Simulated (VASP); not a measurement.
# SrCu2Sb2 (P4/nmm) in VASP: single point with PBEsol

Aim: the single point of SrCu2Sb2 with PBEsol.

All numbers are computed with VASP 6.6.1; they aren't measurements. Logs are shortened: lines on timing, memory, paths and dates and some standing lists are left out, and cuts for length are marked.

### 1 The cell of the first run

The structure is tetragonal, space group P4/nmm (No. 129). The conventional cell has a = 4.609 Å, b = 4.609 Å, c = 10.852 Å, α = 90.00°, β = 90.00°, γ = 90.00°. Sr (site symmetry 4mm) has 9 Cu at 3.45 to 4.30 Å and 9 Sb at 3.46 to 3.95 Å and 4 Sr at 4.61 Å within 4.7 Å. Within 3.4 Å of Cu (site symmetry 4mm) lie 5 Sb at 2.60 to 2.72 Å. Cu (site symmetry -4m2) has 4 Sb at 2.69 Å and 4 Cu at 3.26 Å and 4 Sr at 3.45 Å within 3.5 Å. Within 3.5 Å of Sb (site symmetry 4mm) lie 5 Cu at 2.60 to 2.69 Å and 4 Sr at 3.46 Å. Within 3.7 Å of Sb (site symmetry -4m2) lie 4 Cu at 2.72 Å and 4 Sb at 3.26 Å and 4 Sr at 3.68 Å.

### 2 Single point, PBEsol (23.06 Å³/atom)

Input file INCAR:

```
SYSTEM = SrCu2Sb2
PREC = Accurate
ENCUT = 520
EDIFF = 1E-7
ISMEAR = 0
SIGMA = 0.1
LREAL = .False.
LASPH = .True.
NELM = 100
ALGO = Fast
ISIF = 2
LWAVE = .False.
LCHARG = .False.
GGA = PS
NBANDS = 53
```

Input file KPOINTS:

```
regular mesh
0
Gamma
  8 8 4
  0 0 0
```

Input file POSCAR:

```
SrCu2Sb2
1.0
    4.6094423618      0.0000000000      0.0000000000
    0.0000000000      4.6094423618      0.0000000000
    0.0000000000      0.0000000000     10.8515997058
Sr Cu Sb
2 4 4
Direct
    0.5000000000      0.0000000000      0.2359918029
    0.0000000000      0.5000000000      0.7640081971
    0.5000000000      0.0000000000      0.6325137786
    0.0000000000      0.0000000000      0.0000000000
    0.0000000000      0.5000000000      0.3674862214
    0.5000000000      0.5000000000      0.0000000000
    0.0000000000      0.5000000000      0.1280946872
    0.5000000000      0.5000000000      0.5000000000
    0.0000000000      0.0000000000      0.5000000000
    0.5000000000      0.0000000000      0.8719053128
```

Potentials or basis: VASP PAW PBE potentials, release 64 (Sr_sv, Cu, Sb).

Launch:

```bash
> cat potpaw_PBE.64/Sr_sv/POTCAR potpaw_PBE.64/Cu/POTCAR potpaw_PBE.64/Sb/POTCAR > POTCAR
> mpirun -np 1 vasp_std > vasp.out
```

OUTCAR:

```text
SYSTEM = SrCu2Sb2
   PREC = Accurate
   ENCUT = 520
   EDIFF = 1E-7
   ISMEAR = 0
   LREAL = .False.
   LASPH = .True.
   NELM = 100
   ISIF = 2
   GGA = PS

 ion  position               nearest neighbor table
   1  0.500  0.000  0.236-   4 3.45   6 3.45   6 3.45   4 3.45   7 3.46   7 3.46   7 3.46   7 3.46
                             5 3.56   5 3.56   5 3.56   5 3.56   8 3.68   9 3.68   9 3.68   8 3.68
   2  0.000  0.500  0.764-   4 3.45   6 3.45   4 3.45   6 3.45  10 3.46  10 3.46  10 3.46  10 3.46
                             3 3.56   3 3.56   3 3.56   3 3.56   8 3.68   9 3.68   8 3.68   9 3.68
   3  0.500  0.000  0.633-  10 2.60   9 2.72   8 2.72   8 2.72   9 2.72   2 3.56   2 3.56   2 3.56
                             2 3.56
   4  0.000  0.000  0.000-   7 2.69  10 2.69   7 2.69  10 2.69   2 3.45   1 3.45   1 3.45   2 3.45

   5  0.000  0.500  0.367-   7 2.60   8 2.72   9 2.72   9 2.72   8 2.72   1 3.56   1 3.56   1 3.56
                             1 3.56
   6  0.500  0.500  0.000-   7 2.69  10 2.69  10 2.69   7 2.69   1 3.45   1 3.45   2 3.45   2 3.45

   7  0.000  0.500  0.128-   5 2.60   4 2.69   6 2.69   4 2.69   6 2.69   1 3.46   1 3.46   1 3.46
                             1 3.46   2 3.95
   8  0.500  0.500  0.500-   3 2.72   5 2.72   3 2.72   5 2.72   9 3.26   9 3.26   9 3.26   9 3.26
                             2 3.68   1 3.68   2 3.68   1 3.68
   9  0.000  0.000  0.500-   3 2.72   5 2.72   5 2.72   3 2.72   8 3.26   8 3.26   8 3.26   8 3.26
                             1 3.68   2 3.68   2 3.68   1 3.68
  10  0.500  0.000  0.872-   3 2.60   4 2.69   6 2.69   6 2.69   4 2.69   2 3.46   2 3.46   2 3.46
                             2 3.46   1 3.95

  LATTYP: Found a simple tetragonal cell.
 ALAT       =     4.6094423618
 C/A-ratio  =     2.3542109553

  Lattice vectors:

 A1 = (   4.6094423618,   0.0000000000,   0.0000000000)
 A2 = (   0.0000000000,   4.6094423618,   0.0000000000)
 A3 = (   0.0000000000,   0.0000000000,  10.8515997058)

Analysis of symmetry for initial positions (statically):
=====================================================================
 Subroutine PRICEL returns:
 Original cell was already a primitive cell.

 Routine SETGRP: Setting up the symmetry group for a
 simple tetragonal supercell.

 Subroutine GETGRP returns: Found 16 space group operations
 (whereof  8 operations were pure point group operations)
 out of a pool of 16 trial point group operations.

The static configuration has the point symmetry D_2d.
 The point group associated with its full space group is D_4h.

Analysis of symmetry for dynamics (positions and initial velocities):
=====================================================================
 Subroutine PRICEL returns:
 Original cell was already a primitive cell.

 Routine SETGRP: Setting up the symmetry group for a
 simple tetragonal supercell.

 Subroutine GETGRP returns: Found 16 space group operations
[... 137 lines left out ...]
   IALGO  =     68    algorithm
   IMIX   =      4    mixing-type and parameters
     AMIX     =   0.40;   BMIX     =  1.00
     AMIX_MAG =   1.60;   BMIX_MAG =  1.00
  volume/ion in A,a.u.               =      23.06       155.59
  Fermi-wavevector in a.u.,A,eV,Ry     =   1.169242  2.209547 18.600891  1.367127
  Thomas-Fermi vector in A             =   2.305718
   LORBIT       =      0    0 simple, 1 ext, 2 COOP (PROOUT), +10 PAW based schemes
   GGA     = PS    functional components
   LHFCALC =     F    Hartree Fock is set to
   AEXX    =    0.0000 exact exchange contribution
   IVDW    =     0    specifies the selected vdW correction
   LEPSILON=     F    determine dielectric tensor
   LRPA    =     F    only Hartree local field effects (RPA)
 non-spin polarized calculation
 RMM-DIIS sequential band-by-band and
 Gauss-broadening in eV      SIGMA  =   0.10
  energy-cutoff  :      520.00
  volume of cell :      230.56
 maximum number of plane-waves:      6242
 NGX is ok and might be reduce to    36
   NGX = 17   NGY = 17   NGZ = 41

 number of electron      83.9999905 magnetization

 Free energy of the ion-electron system (eV)
  ---------------------------------------------------
  ext. energy  EPLUGINS =         0.00000000
  ---------------------------------------------------
  free energy    TOTEN  =       -43.59586176 eV

  energy without entropy =      -43.57825531  energy(sigma->0) =      -43.58705853

 E-fermi :   6.1416     XC(G=0): -10.2758

 val. band max:        6.1414969846   @ k =   0.3750   0.0000   0.5000
 cond. band min:       6.1756203306   @ k =   0.2500   0.0000   0.0000
 fundamental gap:      0.0341233460
 Fermi energy:         6.1415983258

 k-point     1 :       0.0000    0.0000    0.0000
  band No.  band energies     occupation
      1     -29.3829      2.00000
      2     -29.3828      2.00000
      3     -11.4868      2.00000
      4     -11.4646      2.00000
      5     -11.4000      2.00000
      6     -11.4000      2.00000
[... 1333 lines left out ...]
     52       9.8511      0.00000
     53      10.4637      0.00000

 [... further k-points ...]

------------------------ aborting loop because EDIFF is reached ----------------------------------------

  FORCE on cell =-STRESS in cart. coord.  units (eV):
  Direction    XX          YY          ZZ          XY          YZ          ZX
  --------------------------------------------------------------------------------------
  -------------------------------------------------------------------------------------
  Total       -4.8651209     -4.8651209     -4.8349831      0.0000000      0.0000000      0.0000000
  in kB      -33.8075481    -33.8075481    -33.5981218      0.0000000      0.0000000      0.0000000
  external PRESSURE =     -33.7377393 kB  Pullay stress =       0.0000000 kB

 VOLUME and BASIS-vectors are now :
 -----------------------------------------------------------------------------
  energy-cutoff  :      520.00
  volume of cell :      230.56
      direct lattice vectors                 reciprocal lattice vectors
     4.609442362  0.000000000  0.000000000     0.216945982  0.000000000  0.000000000
     0.000000000  4.609442362  0.000000000     0.000000000  0.216945982  0.000000000
     0.000000000  0.000000000 10.851599706     0.000000000  0.000000000  0.092152312

 POSITION                                       TOTAL-FORCE (eV/Angst)
 -----------------------------------------------------------------------------------
      2.30472      0.00000      2.56089         0.000000     -0.000000     -0.009192
      0.00000      2.30472      8.29071        -0.000000     -0.000000      0.009192
      2.30472      0.00000      6.86379         0.000000     -0.000000      0.002599
      0.00000      0.00000      0.00000         0.000000      0.000000      0.000000
      0.00000      2.30472      3.98781         0.000000      0.000000     -0.002599
      2.30472      2.30472      0.00000         0.000000     -0.000000      0.000000
      0.00000      2.30472      1.39003         0.000000      0.000000      0.008586
      2.30472      2.30472      5.42580         0.000000      0.000000      0.000000
      0.00000      0.00000      5.42580         0.000000     -0.000000      0.000000
      2.30472      0.00000      9.46157         0.000000     -0.000000     -0.008586
 -----------------------------------------------------------------------------------
    total drift:                                0.000000      0.000000      0.000000

  FREE ENERGIE OF THE ION-ELECTRON SYSTEM (eV)
  ---------------------------------------------------
  free  energy   TOTEN  =       -43.5958617601 eV

  energy  without entropy=      -43.5782553067  energy(sigma->0) =      -43.58705853
```

OSZICAR:

```text
N       E                     dE             d eps       ncg     rms          rms(c)
DAV:   1     0.796432637098E+03    0.79643E+03   -0.33383E+04  4770   0.170E+03
DAV:   2     0.581397233032E+02   -0.73829E+03   -0.71600E+03  4821   0.413E+02
DAV:   3    -0.394919674959E+02   -0.97632E+02   -0.93499E+02  5953   0.175E+02
[... 31 lines left out ...]
RMM:  35    -0.435958606527E+02   -0.46929E-06   -0.25268E-06  6803   0.717E-03    0.512E-03
RMM:  36    -0.435958609990E+02   -0.34629E-06   -0.17575E-06  5310   0.621E-03    0.312E-03
RMM:  37    -0.435958613833E+02   -0.38433E-06   -0.17002E-06  5317   0.550E-03    0.219E-03
RMM:  38    -0.435958616024E+02   -0.21912E-06   -0.12225E-06  4186   0.541E-03    0.239E-03
RMM:  39    -0.435958617688E+02   -0.16640E-06   -0.12293E-06  4189   0.462E-03    0.279E-03
RMM:  40    -0.435958617601E+02    0.87102E-08   -0.95713E-07  3872   0.435E-03
   1 F= -.43595862E+02 E0= -.43587059E+02  d E =-.176065E-01
```

It took 41 min on 1 thread of Intel Xeon 8259CL, shared host; peak memory 0.64 GiB.

Results:

```yaml
Free_energy: -43.5959 eV
Pressure: -3.4 GPa
Largest_force: 0.009 eV/Å
Band_gap_on_the_k_mesh: zero (bands 42 and 43 overlap by 0.97 eV)
```

Forces on the atoms (eV/Å):
```
Sr   0.000  0.000 -0.009
Sr   0.000  0.000  0.009
Cu   0.000  0.000  0.003
Cu   0.000  0.000  0.000
Cu   0.000  0.000 -0.003
Cu   0.000  0.000  0.000
Sb   0.000  0.000  0.009
Sb   0.000  0.000  0.000
Sb   0.000  0.000  0.000
Sb   0.000  0.000 -0.009
```

Levels at points of the mesh, in eV from the Fermi level:
| k point | band 39 | band 40 | band 41 | band 42 | band 43 | band 44 | band 45 | band 46 |
| --- | --- | --- | --- | --- | --- | --- | --- | --- |
| (0.00, 0.00, 0.00) | 0.11 | 0.23 | 0.30 | 0.41 | 0.41 | 0.64 | 1.52 | 2.09 |
| (0.50, 0.00, 0.00) | -1.15 | -1.15 | -0.73 | -0.73 | -0.32 | -0.32 | 1.79 | 1.79 |
| (0.50, 0.50, 0.00) | -2.08 | -2.08 | -1.67 | -1.67 | 1.98 | 1.98 | 2.45 | 2.45 |
| (0.00, 0.00, 0.50) | -1.09 | -0.11 | 0.65 | 0.65 | 0.77 | 1.07 | 1.13 | 1.61 |
| (0.50, 0.00, 0.50) | -0.85 | -0.85 | -0.23 | -0.23 | -0.20 | -0.20 | 1.60 | 1.60 |
| (0.50, 0.50, 0.50) | -2.06 | -2.06 | -1.77 | -1.77 | 1.10 | 1.10 | 2.93 | 2.93 |

Caveat: the cell stands under tension; the PAW data sets were made with another functional, which shifts forces and pressure a little; spin-orbit coupling is left out, which moves the levels of the heavy elements.

The gap in the log of VASP goes by the Fermi energy; the results here count the filled bands.